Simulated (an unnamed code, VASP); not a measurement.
# TaC: VASP beside the unnamed code

Aim: how closely do two programs agree when they are given the same cell, functional and k mesh? The structure shown is the end of the unnamed-code relaxation below.

Method: plane waves, with VASP 6.6.1 beside it; LDA, in the unnamed code.

**1. Set-up**

It takes space group I4/mmm (No. 139, tetragonal). The conventional cell has a = 3.139 Å, b = 3.139 Å, c = 4.237 Å, α = 90.00°, β = 90.00°, γ = 90.00°. Nearest to C lie 6 Ta at 2.12 to 2.22 Å. Ta has 6 C at 2.12 to 2.22 Å nearest. Farther neighbours are not listed.

**2. The unnamed code: relaxation, LDA**

The unnamed code runs on its PAW soft_1 files.

This run makes the geometry at which the two programs are then compared.

input.yaml

```yaml
crystal:
  lattice:
    - [0.0, 2.2155620964, 2.1186090063]
    - [2.2155620964, 0.0, 2.1186090063]
    - [2.2155620964, 2.2155620964, 0.0]
  atoms:
    - { symbol: C, position: [0.5, 0.5, 0.5] }
    - { symbol: Ta, position: [0.0, 0.0, 0.0] }
  conventional_axes: [[-1, 1, 1], [1, -1, 1], [1, 1, -1]]
kpoints:
  mp_grid: { grid: [16, 16, 16] }
hamiltonian:
  xc: lda
  pseudopotentials: { kind: paw, paw: { folder: soft_1 }, xc_functional: pbe }
scf:
  occupations: { method: methfessel_paxton, width: 0.2 }
output:
  forces: true
  stress: true
  eigenvalues: true
relax:
  adjacent_minimum: "off"
  f_tol: 0.001
  max_steps: 60
  cell: { stress_tol: 0.01, fix: [c, angles] }
```

Started as:

```bash
> dft run input.yaml --threads 4 --pin off --max-ram 10240MiB --backend cpu --events-out ev --progress --plain --runs-dir out
```

Numbers of over 12 decimals in the logs are rounded to 6 here.

What it wrote:

```text
Engine: dft, aarch64-unknown-linux-gnu
Pseudopotentials: kind: paw
Pseudopotential: C, paw, valence charge 4, recommended cutoff 420 eV (normal), soft_1/C.paw
Pseudopotential: Ta, paw, valence charge 13, recommended cutoff 420 eV (normal), soft_1/Ta.paw
Functional definition: SPW92
  exchange = slater_x
  correlation = pw_c
Crystal: 2 atoms, lattice volume = 20.799 Å³
Basis set: ecut = 420 eV, 395 PW (Γ)
Bands: 13, of which v1, the nominal top of the filled ones, is band 9 counted from 1 (8 counted from 0)
Symmetry: 16 space group operations
Space group: I4/mmm (ITA 139), of the structure as read, at distance tolerance 2.8e-5 Å
k-points: 349 of 4096
Non-local potential: C, projectors of the file, l = 0: 2, l = 1: 2, l = 2: 1
Non-local potential: Ta, projectors of the file, l = 0: 3, l = 1: 2, l = 2: 2, l = 3: 1
PAW form: soft (Blöchl's): semilocal exchange-correlation on the pseudo side does not see the compensation charge
PAW frozen core: C, regenerated for the run's functional, and the local potential with it (the file was generated under x = pbe(κ = 0.804, μ = 0.219515), c = pbe(β = 0.066725))
PAW frozen core: Ta, regenerated for the run's functional, and the local potential with it (the file was generated under x = pbe(κ = 0.804, μ = 0.219515), c = pbe(β = 0.066725))
PAW one-centre angular grid: C, 110 points (default); XC on 64 Gauss nodes
PAW one-centre angular grid: Ta, 590 points (default); XC on 64 Gauss nodes
Initial density: superposition of atomic densities (chi_scale 0.1, normalization cell, long waves kept (reshape's long-wave potential 0.00 eV rms))
Initial wavefunctions: pseudopotential atomic-orbital guess
Functional: x = slater, c = lda
SCF iter   1: F=—  HF=-9928.603567 eV  |F-HF|=—  |Δ(HF+E_count)|=         —  Δρ=1.15e-1  dr2=3.70e0  ethr=3.10e-3  ⟨swp⟩=5.0  Hψ=22069  notcnv=0
preconditioner: auto → none  [metal: Δε(μ)=0.012 eV  Ē_g=11.523 eV  σ=0.200 eV  W_gap=0.05  n_scr=8 (ndim 8)  ℏωp=24.4 eV  f_vac=0.000  D(μ)=0.59/eV (n_scr^D=0)  sad-step TF]
SCF iter   2: F=—  HF=-9928.093375 eV  |F-HF|=—  |Δ(HF+E_count)|=   5.10e-1  S|Δr|=    0.00e0  Δρ=7.81e-2  dr2=1.73e0  ethr=3.10e-3  ⟨swp⟩=2.0  Hψ=8171  notcnv=0  defer=88
SCF iter   3: F=—  HF=-9927.631305 eV  |F-HF|=—  |Δ(HF+E_count)|=   4.62e-1  S|Δr|=    0.00e0  Δρ=3.96e-3  dr2=1.52e-3  ethr=3.10e-3  ⟨swp⟩=2.2  Hψ=7593  notcnv=0  defer=88
SCF iter   4: F=—  HF=-9927.632082 eV  |F-HF|=—  |Δ(HF+E_count)|=   7.77e-4  S|Δr|=    0.00e0  Δρ=8.43e-4  dr2=7.13e-5  ethr=8.93e-6  ⟨swp⟩=2.1  Hψ=9700  notcnv=0  defer=81
SCF iter   5: F=—  HF=-9927.632133 eV  |F-HF|=—  |Δ(HF+E_count)|=   5.13e-5  S|Δr|=    0.00e0  Δρ=9.79e-5  dr2=9.76e-7  ethr=4.19e-7  ⟨swp⟩=2.4  Hψ=5930  notcnv=0  defer=81
SCF iter   6: F=-9927.632133 eV  HF=-9927.632133 eV  |F-HF|=1.54e-8  |Δ(HF+E_count)|=   9.75e-8  S|Δr|=    0.00e0  Δρ=1.14e-5  dr2=2.38e-8  ethr=5.88e-10  ⟨swp⟩=7.3  Hψ=22146  notcnv=0
SCF 1 converged in 6 iterations: F = -9927.632133 eV  dr2 = 2.38e-8
  greatest PAW one-centre occupation: 0.999 electrons in one spin orbital (limit 2), on the Ta atom at site 1 (counted from 0), in its partial waves of l = 0
relax step   1: F+E_penalty+E_count = -9927.63213323 eV  Δ(F+E_penalty+E_count) = +0.000e0 eV  max|allowed force component| = 3.718e-29 eV/Å  Δτ_max = 0.0000 Å  P = +14.383 GPa  Ω = 20.799 Å³  fix = [c, alpha, beta, gamma]  reactions: c +39.710 GPa  (6 SCF iters, dr2 threshold 1.00e-7 eV, accepted)
[...]
relax step   2: F+E_penalty+E_count = -9927.63237553 eV  Δ(F+E_penalty+E_count) = -2.423e-4 eV  max|allowed force component| = 3.944e-31 eV/Å  Δτ_max = 0.0000 Å  P = +12.554 GPa  Ω = 20.901 Å³  energy of the carried Pulay correction = -1.420e-4 eV  fix = [c, alpha, beta, gamma]  reactions: c +38.660 GPa  (4 SCF iters, dr2 threshold 2.00e-7 eV, accepted)
[...]
relax step   3: F+E_penalty+E_count = -9927.63244351 eV  Δ(F+E_penalty+E_count) = -6.798e-5 eV  max|allowed force component| = 4.733e-30 eV/Å  Δτ_max = 0.0000 Å  P = +12.962 GPa  Ω = 20.878 Å³  energy of the carried Pulay correction = -1.100e-4 eV  fix = [c, alpha, beta, gamma]  reactions: c +38.896 GPa  (3 SCF iters, dr2 threshold 2.00e-7 eV, accepted)
[...]
relax step   4: F+E_penalty+E_count = -9927.63255309 eV  Δ(F+E_penalty+E_count) = -1.096e-4 eV  max|allowed force component| = 5.128e-30 eV/Å  Δτ_max = 0.0000 Å  P = +12.969 GPa  Ω = 20.878 Å³  fix = [c, alpha, beta, gamma]  reactions: c +38.900 GPa  stress off target by 3.74e-3 GPa on what of the cell is left free  SCF on the basis re-selected at this cell (its energy is not comparable with the rows above)  (4 SCF iters)
basis re-selected at this cell: Δ(F+E_penalty+E_count) = -1.096e-4 eV, ΔP = +0.008 GPa vs the last step (what re-selecting the basis moved, of the pressure what is left beyond the Pulay correction that the steps carried, after the strain that the cell walked since its last selection, with what the two solves' SCF thresholds leave and, on support functions, any second-order correction that the steps lacked; it is no m [...]
SCF converged after 4 iterations
Stability not checked: this state was not tested for a lower state beside it, because cold or Methfessel-Paxton smearing, or corrected tetrahedra, fill the levels in a way that the test cannot read (fill_not_monotonic; see scf.lower_state_search)
Free energy (F): -9927.632553 eV
Harris-Foulkes:  -9927.632553 eV  (|F-HF|=1.82e-12)
Internal energy: -9927.631752 eV  (E = F + TS)
E sigma→0 (E₀):  -9927.632353 eV
Entropy (-TS):   -0.000801 eV (-0.400 meV/atom)
Fermi energy:    20.839357 eV
Step filling:    the computed levels leave a gap of 0.0178 eV = 0.1 smearing widths at the electron count; against every level under it full and every level over it empty, smearing changes F+E_penalty+E_count by -0.800 meV and its σ→0 estimate by -0.600 meV
--- Per-component energies (eV) ---
  E_band       = -50.478940
  E_kinetic    = 485.582435
  E_local      = -518.551960  (includes V_loc(G=0)·N_el)
  E_nonlocal   = 19.105347
  E_hartree    = 187.712001
  E_xc         = -368.161058
  E_vxc        = -295.598710  (∫ρ·V_xc dr)
  E_paw        = -8150.564690  (= ΣΔE_a)
  E_vpaw       = -116.440183  (= ΣTr[D̂ρ^β])
  E_aug_tail   = 0.000115  (compensation charges beyond the density's cutoff)
  E_ewald      = -1583.075771
  E_core_change = 0.321830  (= ΣΔE_core)
  E_smearing   = -0.000801  (= −TS)
  E_closure    = 0.000000  (closes the sum)
  Σ components = -9927.632553   (vs F -9927.632553, Δ=0.00e0)
--- Forces (eV/Å), atoms counted from 1 ---
  atom   1  C      0.00000000     0.00000000     0.00000000
  atom   2  Ta    -0.00000000     0.00000000    -0.00000000
  max |Σ_I F_I| component: 7.10e-30 eV/Å
--- Stress (GPa, compression-positive) ---
        0.003735       0.000000      -0.000000
        0.000000       0.003735      -0.000000
       -0.000000      -0.000000      38.900223
  P = ⅓ Tr σ = 12.9692 GPa (129.692 kbar)
--- Band table (eV; the first three rows and the last of 349) ---
  k-point 0: bands = [... 5 lower, 19.1709, 19.1709, 19.7422, 20.2048, 20.2048, 20.5452, 21.1863, 21.7063]
  k-point 1: bands = [... 5 lower, 18.6980, 18.9073, 19.3052, 19.8040, 20.0450, 20.7165, 22.0895, 22.6030]
  k-point 2: bands = [... 5 lower, 17.6765, 18.0352, 18.3718, 19.9844, 20.1873, 21.1552, 23.4865, 24.0489]
  k-point 348: bands = [... 5 lower, 15.8662, 16.7261, 18.8746, 18.8746, 23.7003, 25.2373, 25.2373, 28.6397]
--- Relaxed structure (3 steps of the walk, 3 accepted, 1 SCFs on fresh bases) ---
  F+E_penalty+E_count = -9927.63255309 eV   max|allowed force component| = 5.128e-30 eV/Å   (the final SCF, on the basis selected at the relaxed cell)
  cell:  # Å, volume = 20.8781 Å³
    - [0, 2.219756, 2.1186090063]
    - [2.219756, 0, 2.1186090063]
    - [2.219756, 2.219756, 0]
  atoms:
    - { symbol: C, position: [0.5, 0.5, 0.500000] }
    - { symbol: Ta, position: [0, 0, 0] }
```

Elapsed: 5.8 s, on 4 threads of Arm Neoverse V1, shared host; peak memory 0.42 GiB.

In the SCF lines HF is the Harris–Foulkes energy and dr2 the Hartree energy of the density residual, in eV; the loop may stop once dr2 is under the threshold and the program's other checks hold. Hψ counts applications of the Hamiltonian.

**3. VASP: single point, LDA, pair 1**

The same cell, functional (in two slightly different forms), mesh and smearing now go to VASP, with its own data sets.

Lines of VASP's logs that name or quote its potential files are left out.

INCAR

```
SYSTEM = TaC
PREC = Accurate
ENCUT = 600
EDIFF = 1E-06
NELM = 120
ISMEAR = 1
SIGMA = 0.2
LREAL = .FALSE.
ALGO = Normal
GGA = CA
NBANDS = 13
LASPH = .TRUE.
LORBIT = 11
LWAVE = .FALSE.
LCHARG = .FALSE.
ISIF = 2
GGA_COMPAT = .FALSE.
KPAR = 2
```

POSCAR

```
TaC
1.0
    0.0000000000      2.2197562187      2.1186090063
    2.2197562187      0.0000000000      2.1186090063
    2.2197562187      2.2197562187      0.0000000000
C Ta
1 1
Direct
    0.5000000000      0.5000000000      0.5000000000
    0.0000000000      0.0000000000      0.0000000000
```

KPOINTS

```
Automatic mesh
0
Gamma
16 16 16
0 0 0
```

The projector-augmented-wave data sets are C and Ta_pv (LDA family, release 64).

Started as:

```bash
> mpirun -np 2 vasp_std
```

What it wrote:

```text
[banner, memory and clock lines left out]
running    2 mpi-ranks, on    1 nodes
 distrk:  each k-point on    1 cores,    2 groups
 distr:  one band on    1 cores,    1 groups

 POSCAR found type information on POSCAR C Ta
 POSCAR found :  2 types and       2 ions
 LDA part: xc-table for (Slater(with rela. corr.)+CA(PZ))
 , standard interpolation
 POSCAR, INCAR and KPOINTS ok, starting setup
 FFT: planning ... GRIDC
 FFT: planning ... GRID_SOFT
 FFT: planning ... GRID
 WAVECAR not read
 entering main loop
       N       E                     dE             d eps       ncg     rms          rms(c)
DAV:   1     0.860135425504E+02    0.86014E+02   -0.86790E+03  9074   0.127E+03
DAV:   2    -0.247932483727E+02   -0.11081E+03   -0.10600E+03 10792   0.319E+02
DAV:   3    -0.276791688053E+02   -0.28859E+01   -0.28526E+01 11291   0.461E+01
DAV:   4    -0.277002826267E+02   -0.21114E-01   -0.21108E-01 10019   0.424E+00
DAV:   5    -0.277004226288E+02   -0.14000E-03   -0.14000E-03 11095   0.320E-01    0.273E+01
DAV:   6    -0.242607683020E+02    0.34397E+01   -0.92039E+00 10588   0.273E+01    0.103E+01
DAV:   7    -0.242205429340E+02    0.40225E-01   -0.45095E-01 10639   0.529E+00    0.651E+00
DAV:   8    -0.241886851424E+02    0.31858E-01   -0.93666E-02 10814   0.216E+00    0.106E+00
DAV:   9    -0.241839298582E+02    0.47553E-02   -0.12805E-02 10614   0.714E-01    0.141E-01
DAV:  10    -0.241838954564E+02    0.34402E-04   -0.64706E-04 10998   0.307E-01    0.373E-02
DAV:  11    -0.241838691340E+02    0.26322E-04   -0.77917E-05 11019   0.810E-02    0.999E-03
DAV:  12    -0.241838686141E+02    0.51988E-06   -0.52993E-06 10664   0.212E-02
   1 F= -.24183869E+02 E0= -.24183595E+02  d E =-.821265E-03
```

OUTCAR, selected parts (step 3):

```text
ion  position               nearest neighbor table
   1  0.500  0.500  0.500-   2 2.12   2 2.12   2 2.22   2 2.22   2 2.22   2 2.22
   2  0.000  0.000  0.000-   1 2.12   1 2.12   1 2.22   1 2.22   1 2.22   1 2.22

  LATTYP: Found a body centered tetragonal cell.
 ALAT       =     3.1392093496
 C/A-ratio  =     1.3497723601

 Subroutine GETGRP returns: Found 16 space group operations
 (whereof 16 operations were pure point group operations)

The static configuration has the point symmetry D_4h.

 Found    349 irreducible k-points:

   k-points           NKPTS =    349   k-points in BZ     NKDIM =    349   number of bands    NBANDS=     13

   dimension x,y,z NGX =    28 NGY =   28 NGZ =   28
   dimension x,y,z NGXF=    56 NGYF=   56 NGZF=   56

   ENCUT  =  600.0 eV  44.10 Ry    6.64 a.u.   6.13  6.13  6.27*2*pi/ulx,y,z

   NELECT =      15.0000    total number of electrons

 k-points in reciprocal lattice and weights: Automatic mesh
   0.00000000  0.00000000  0.00000000       0.000
   0.06250000 -0.00000000  0.00000000       0.002
   0.12500000 -0.00000000  0.00000000       0.002
   0.18750000  0.00000000  0.00000000       0.002
   0.25000000 -0.00000000  0.00000000       0.002
   0.31250000 -0.00000000  0.00000000       0.002
   0.37500000  0.00000000  0.00000000       0.002
   0.43750000 -0.00000000  0.00000000       0.002
   0.50000000 -0.00000000  0.00000000       0.001
[...]
-0.31250000  0.18750000  0.50000000       0.001
  -0.25000000  0.25000000  0.50000000       0.000

 average (electrostatic) potential at core
       1 -50.3003       2 -34.8103

 E-fermi :   8.9373

 k-point     1 :       0.0000    0.0000    0.0000
  band No.  band energies     occupation
    ...
      6       7.2505      2.00000
      7       7.8202      2.00000
      8       8.3282      2.00014
      9       8.3282      2.00014
     10       8.6745      2.06875
     11       9.2589     -0.04535
     12       9.7826     -0.00000
     13      16.5572      0.00000

 k-point     2 :       0.0625   -0.0000    0.0000
  band No.  band energies     occupation
    ...
      6       6.9966      2.00000
      7       7.3996      2.00000
      8       7.8975      2.00000
      9       8.1385      2.00000
     10       8.8322      1.76716
     11      10.1837     -0.00000
     12      10.6997     -0.00000
     13      16.7629      0.00000

 k-point     3 :       0.1250   -0.0000    0.0000
  band No.  band energies     occupation
    ...
      5       5.7711      2.00000
      6       6.1277      2.00000
      7       6.4684      2.00000
      8       8.0680      2.00000
      9       8.2704      2.00003
     10       9.2686     -0.04096
     11      11.5910     -0.00000
     12      12.1575     -0.00000
     13      17.3037      0.00000

  Total        0.2335813      0.2335813      5.3548399      0.0000000     -0.0000000      0.0000000
  in kB       17.9249220     17.9249220    410.9279696      0.0000000     -0.0000000      0.0000000
  external PRESSURE =     148.9259379 kB  Pullay stress =       0.0000000 kB

  energy-cutoff  :      600.00
  volume of cell :       20.88
      direct lattice vectors                 reciprocal lattice vectors
     0.000000000  2.219756219  2.118609006    -0.225249960  0.225249960  0.236003906
     2.219756219  0.000000000  2.118609006     0.225249960 -0.225249960  0.236003906
     2.219756219  2.219756219  0.000000000     0.225249960  0.225249960 -0.236003906

 POSITION                                       TOTAL-FORCE (eV/Angst)
 -----------------------------------------------------------------------------------
      2.21976      2.21976      2.11861         0.000000     -0.000000      0.000000
      0.00000      0.00000      0.00000        -0.000000      0.000000     -0.000000
 -----------------------------------------------------------------------------------
    total drift:                                0.000000      0.000000      0.000000

  FREE ENERGIE OF THE ION-ELECTRON SYSTEM (eV)
  ---------------------------------------------------
  free  energy   TOTEN  =       -24.1838686141 eV

  energy  without entropy=      -24.1830473492  energy(sigma->0) =      -24.18359486

 total charge
# of ion       s       p       d       tot
------------------------------------------
    1        0.865   1.630   0.000   2.495
    2        0.318   6.311   2.514   9.143
--------------------------------------------------
tot          1.184   7.941   2.514  11.638

[... 3 further parts left out ...]
```

The run ends at a pressure of 14.89 GPa.

**4. Side by side**

Known differences besides the potentials themselves: the two LDA forms differ slightly; the data sets hold 17 valence electrons in the unnamed code (on its PAW soft_1 files) and 15 in VASP; the cutoff is 420 eV in the unnamed code and 600 eV in VASP; VASP's log shows a relativistic correction to its local exchange, the unnamed code's none; the unnamed code's pressure holds a Pulay correction, VASP's none. Total energies have different zeros and are not compared.

Compared:

| quantity | unnamed code | VASP | difference |
| --- | --- | --- | --- |
| pressure (GPa) | 12.97 | 14.89 | -1.92 |

**5. The unnamed code: relaxation, LDA**

This run makes the geometry at which the two programs are then compared. The cell compared in this pair holds 21.33 Å³, against 20.88 Å³ for the pair before.

The structure compared here is the end of the unnamed-code relaxation.

input.yaml: that of step 2 with these lines changed.

```diff
@@ -2,5 +2,5 @@
   lattice:
-    - [0.0, 2.2155620964, 2.1186090063]
-    - [2.2155620964, 0.0, 2.1186090063]
-    - [2.2155620964, 2.2155620964, 0.0]
+    - [0.0, 2.2068843815, 2.1848155377]
+    - [2.2068843815, 0.0, 2.1848155377]
+    - [2.2068843815, 2.2068843815, 0.0]
   atoms:
```

Started as:

```bash
> dft run input.yaml --threads 4 --pin off --max-ram 10240MiB --backend cpu --events-out ev --progress --plain --runs-dir out
```

What it wrote:

```text
[...]
Crystal: 2 atoms, lattice volume = 21.282 Å³
Basis set: ecut = 420 eV, 411 PW (Γ)
Bands: 13, of which v1, the nominal top of the filled ones, is band 9 counted from 1 (8 counted from 0)
Symmetry: 16 space group operations
[...]
k-points: 349 of 4096
[...]
k-point 348: bands = [... 5 lower, 15.5633, 15.9010, 18.5643, 18.5643, 23.0872, 24.6253, 24.6253, 27.6845]
--- Relaxed structure (3 steps of the walk, 3 accepted, 1 SCFs on fresh bases) ---
[...]
cell:  # Å, volume = 21.3304 Å³
    - [0.0, 2.209412, 2.1848155377]
    - [2.209412, 0.0, 2.1848155377]
    - [2.209412, 2.209412, 0.0]
  atoms:
    - { symbol: C, position: [0.5, 0.5, 0.500000] }
    - { symbol: Ta, position: [0, 0, 0] }
[key lines of the parts left out:]
SCF converged after 4 iterations
Free energy (F): -9927.727974 eV
Fermi energy:    20.303974 eV
P = ⅓ Tr σ = 2.9329 GPa (29.329 kbar)
```

It took 6.1 s on 4 threads of Arm Neoverse V1, shared host; peak memory 0.43 GiB.

**6. VASP: single point, LDA, pair 2**

The same cell, functional (in two slightly different forms), mesh and smearing now go to VASP, with its own data sets.

INCAR is that of step 3.

POSCAR

```
TaC
1.0
    0.0000000000      2.2094122709      2.1848155377
    2.2094122709      0.0000000000      2.1848155377
    2.2094122709      2.2094122709      0.0000000000
C Ta
1 1
Direct
    0.5000000000      0.5000000000      0.5000000000
    0.0000000000      0.0000000000      0.0000000000
```

KPOINTS is that of step 3.

Started as:

```bash
> mpirun -np 2 vasp_std
```

What it wrote:

```text
[... set-up lines as in an earlier step ...]
 entering main loop
       N       E                     dE             d eps       ncg     rms          rms(c)
DAV:   1     0.867764390368E+02    0.86776E+02   -0.87112E+03  9074   0.126E+03
DAV:   2    -0.247419753447E+02   -0.11152E+03   -0.10634E+03 10796   0.319E+02
DAV:   3    -0.277544817990E+02   -0.30125E+01   -0.29734E+01 11263   0.467E+01
DAV:   4    -0.277792477677E+02   -0.24766E-01   -0.24739E-01 10069   0.432E+00
[...]
DAV:  10    -0.242858104584E+02    0.24581E-04   -0.70264E-04 11064   0.320E-01    0.419E-02
DAV:  11    -0.242857644535E+02    0.46005E-04   -0.87942E-05 10844   0.819E-02    0.754E-03
DAV:  12    -0.242857650520E+02   -0.59850E-06   -0.90878E-06 10649   0.264E-02
   1 F= -.24285765E+02 E0= -.24286574E+02  d E =0.242777E-02
```

(Part 1 of 2 ends here.)

[Lines on the potential files, build, host, timing and source positions are cut from VASP's logs without a mark.]

[Logs are printed without paths, hosts, clocks, repeated set-up lines and the standing remarks that a program may print on its own settings, such as how far it seeks lower states.]

[Hosts, paths, dates, database ids (printed as entryN), source tags and the programs' standing remarks are cut or masked in the printed files.]

[VASP runs that did not converge can be left out without a line of their own.]
